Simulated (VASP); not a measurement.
# SrMg3 (Pm-3m) in VASP: further runs, part 2 of 2

VASP 6.6.1. Earlier steps stand in the parts before.

### Step 3. Single point, PBEsol

This run uses another cell than the first one, of 23.08 Å³/atom, 1.158 times its volume.

INCAR reads:

```
SYSTEM = SrMg3
ALGO     = Normal         ! electronic algorithm
EDIFF    = 1E-6           ! SCF threshold, eV
ENCUT    = 520            ! plane-wave cutoff, eV
GGA      = PS             ! functional
ISIF     = 2              ! what is computed and relaxed
ISMEAR   = 0              ! smearing method
LASPH    = .TRUE.         ! aspherical terms in the spheres
LCHARG   = .TRUE.         ! write CHGCAR
LELF     = .TRUE.         ! ELF
LREAL    = .FALSE.        ! projectors in reciprocal space
LVHAR    = .TRUE.       
LWAVE    = .FALSE.        ! write WAVECAR
NBANDS   = 16             ! bands
NELM     = 100            ! most SCF steps
PREC     = Accurate       ! precision mode
SIGMA    = 0.05           ! smearing width, eV
```

KPOINTS reads:

```
k-points
0
G
  5 5 5
  0 0 0
```

POSCAR reads:

```
SrMg3
1.0
    4.5194796308      0.0000000000      0.0000000000
    0.0000000000      4.5194796308      0.0000000000
    0.0000000000      0.0000000000      4.5194796308
Sr Mg
1 3
Direct
    0.0000000000      0.0000000000      0.0000000000
    0.5000000000      0.5000000000      0.0000000000
    0.5000000000      0.0000000000      0.5000000000
    0.0000000000      0.5000000000      0.5000000000
```

Potentials or basis: VASP PAW PBE potentials, release 64 (Sr_sv, Mg).

On the command line:

```
cat potpaw_PBE.64/Sr_sv/POTCAR potpaw_PBE.64/Mg/POTCAR > POTCAR
mpirun -np 1 vasp_std > vasp.out
```

OUTCAR:

```text
SYSTEM = SrMg3
   EDIFF = 1E-6
   ENCUT = 520
   GGA = PS
   ISIF = 2
   ISMEAR = 0
   LASPH = .TRUE.
   LREAL = .FALSE.
   NELM = 100
   PREC = Accurate

 ion  position               nearest neighbor table
   1  0.000  0.000  0.000-   2 3.20   3 3.20   4 3.20   3 3.20   4 3.20   2 3.20   4 3.20   4 3.20
                             2 3.20   3 3.20   3 3.20   2 3.20
   2  0.500  0.500  0.000-   1 3.20   3 3.20   4 3.20   3 3.20   4 3.20   1 3.20   3 3.20   3 3.20
                             1 3.20   4 3.20   4 3.20   1 3.20
   3  0.500  0.000  0.500-   1 3.20   2 3.20   4 3.20   1 3.20   2 3.20   2 3.20   4 3.20   2 3.20
                             1 3.20   4 3.20   1 3.20   4 3.20
   4  0.000  0.500  0.500-   1 3.20   2 3.20   3 3.20   1 3.20   2 3.20   1 3.20   3 3.20   1 3.20
                             2 3.20   3 3.20   2 3.20   3 3.20

  LATTYP: Found a simple cubic cell.
 ALAT       =     4.5194796308

  Lattice vectors:

 A1 = (   4.5194796308,   0.0000000000,   0.0000000000)
 A2 = (   0.0000000000,   4.5194796308,   0.0000000000)
 A3 = (   0.0000000000,   0.0000000000,   4.5194796308)

Analysis of symmetry for initial positions (statically):
[... 167 lines left out ...]
 fundamental gap:      0.0664535269
 Fermi energy:         3.1421271211

 k-point     1 :       0.0000    0.0000    0.0000
  band No.  band energies     occupation
      1     -31.7094      2.00000
      2     -13.8890      2.00000
      3     -13.8890      2.00000
      4     -13.8890      2.00000
      5      -3.1679      2.00000
      6       2.4444      2.00000
[... 167 lines left out ...]
      3     -13.9566      2.00000
      4     -13.9566      2.00000
      5       0.0570      2.00000
      6       1.1690      2.00000
[... 8 lines left out ...]
     15      10.0405      0.00000
     16      10.2278      0.00000

------------------------ aborting loop because EDIFF is reached ----------------------------------------

  FORCE on cell =-STRESS in cart. coord.  units (eV):
  Direction    XX          YY          ZZ          XY          YZ          ZX
  --------------------------------------------------------------------------------------
  -------------------------------------------------------------------------------------
  Total        5.7947420      5.7947420      5.7947420      0.0000000      0.0000000     -0.0000000
  in kB      100.5725334    100.5725334    100.5725334      0.0000000      0.0000000     -0.0000000
  external PRESSURE =     100.5725334 kB  Pullay stress =       0.0000000 kB

 VOLUME and BASIS-vectors are now :
 -----------------------------------------------------------------------------
  energy-cutoff  :      520.00
  volume of cell :       92.31
      direct lattice vectors                 reciprocal lattice vectors
     4.519479631  0.000000000  0.000000000     0.221264411  0.000000000  0.000000000
     0.000000000  4.519479631  0.000000000     0.000000000  0.221264411  0.000000000
     0.000000000  0.000000000  4.519479631     0.000000000  0.000000000  0.221264411

 POSITION                                       TOTAL-FORCE (eV/Angst)
 -----------------------------------------------------------------------------------
      0.00000      0.00000      0.00000         0.000000      0.000000      0.000000
      2.25974      2.25974      0.00000         0.000000      0.000000      0.000000
      2.25974      0.00000      2.25974         0.000000      0.000000      0.000000
      0.00000      2.25974      2.25974         0.000000      0.000000      0.000000
 -----------------------------------------------------------------------------------
    total drift:                                0.000000     -0.000000     -0.000000

  FREE ENERGIE OF THE ION-ELECTRON SYSTEM (eV)
  ---------------------------------------------------
  free  energy   TOTEN  =        -6.2617613525 eV

  energy  without entropy=       -6.2474841961  energy(sigma->0) =       -6.25462277
```

OSZICAR:

```text
N       E                     dE             d eps       ncg     rms          rms(c)
DAV:   1     0.505490415220E+02    0.50549E+02   -0.64822E+03   320   0.848E+02
DAV:   2    -0.342753880422E+01   -0.53977E+02   -0.50246E+02   408   0.152E+02
DAV:   3    -0.642563663890E+01   -0.29981E+01   -0.29695E+01   520   0.283E+01
DAV:   4    -0.649842469041E+01   -0.72788E-01   -0.72748E-01   440   0.406E+00
DAV:   5    -0.650027497708E+01   -0.18503E-02   -0.18503E-02   472   0.568E-01    0.297E+01
DAV:   6    -0.630633690271E+01    0.19394E+00   -0.16111E-01   392   0.202E+00    0.152E+01
DAV:   7    -0.626799555779E+01    0.38341E-01   -0.12743E-01   432   0.176E+00    0.157E+00
DAV:   8    -0.626185384028E+01    0.61417E-02   -0.25907E-02   368   0.795E-01    0.446E-01
DAV:   9    -0.626177272972E+01    0.81111E-04   -0.12248E-03   408   0.201E-01    0.850E-02
DAV:  10    -0.626177215015E+01    0.57957E-06   -0.23487E-04   400   0.749E-02    0.432E-02
DAV:  11    -0.626176354748E+01    0.86027E-05   -0.24475E-05   408   0.312E-02    0.264E-02
DAV:  12    -0.626176133467E+01    0.22128E-05   -0.50099E-06   400   0.122E-02    0.166E-02
DAV:  13    -0.626176135249E+01   -0.17812E-07   -0.54197E-07   256   0.343E-03
   1 F= -.62617614E+01 E0= -.62546228E+01  d E =-.142772E-01
```

stdout:

```text
POSCAR found type information on POSCAR SrMg
 POSCAR found :  2 types and       4 ions
 scaLAPACK will be used
 -----------------------------------------------------------------------------
|                                                                             |
|                                                                             |
|     You enforced a specific xc type in the INCAR file but a different       |
|     I HOPE YOU KNOW WHAT YOU ARE DOING!                                     |
|                                                                             |
 -----------------------------------------------------------------------------

 LDA part: xc-table for (Slater+PW92), standard interpolation
 POSCAR, INCAR and KPOINTS ok, starting setup
 FFT: planning ... GRIDC
 FFT: planning ... GRID_SOFT
 FFT: planning ... GRID
 WAVECAR not read
 entering main loop
```

It took 11 s on 1 thread of Intel Xeon 6975P-C (Granite Rapids), shared host; peak memory 0.2 GiB.

What came out:

| Quantity | Value |
| --- | --- |
| Free energy | -6.2618 eV |
| Pressure | 10.1 GPa |
| Band gap on the k mesh | zero (band 8 reaches 3.91 eV, above the bottom of band 9 at 3.08 eV) |

Caveat: the PAW data sets were made with another functional, which shifts forces and pressure a little.
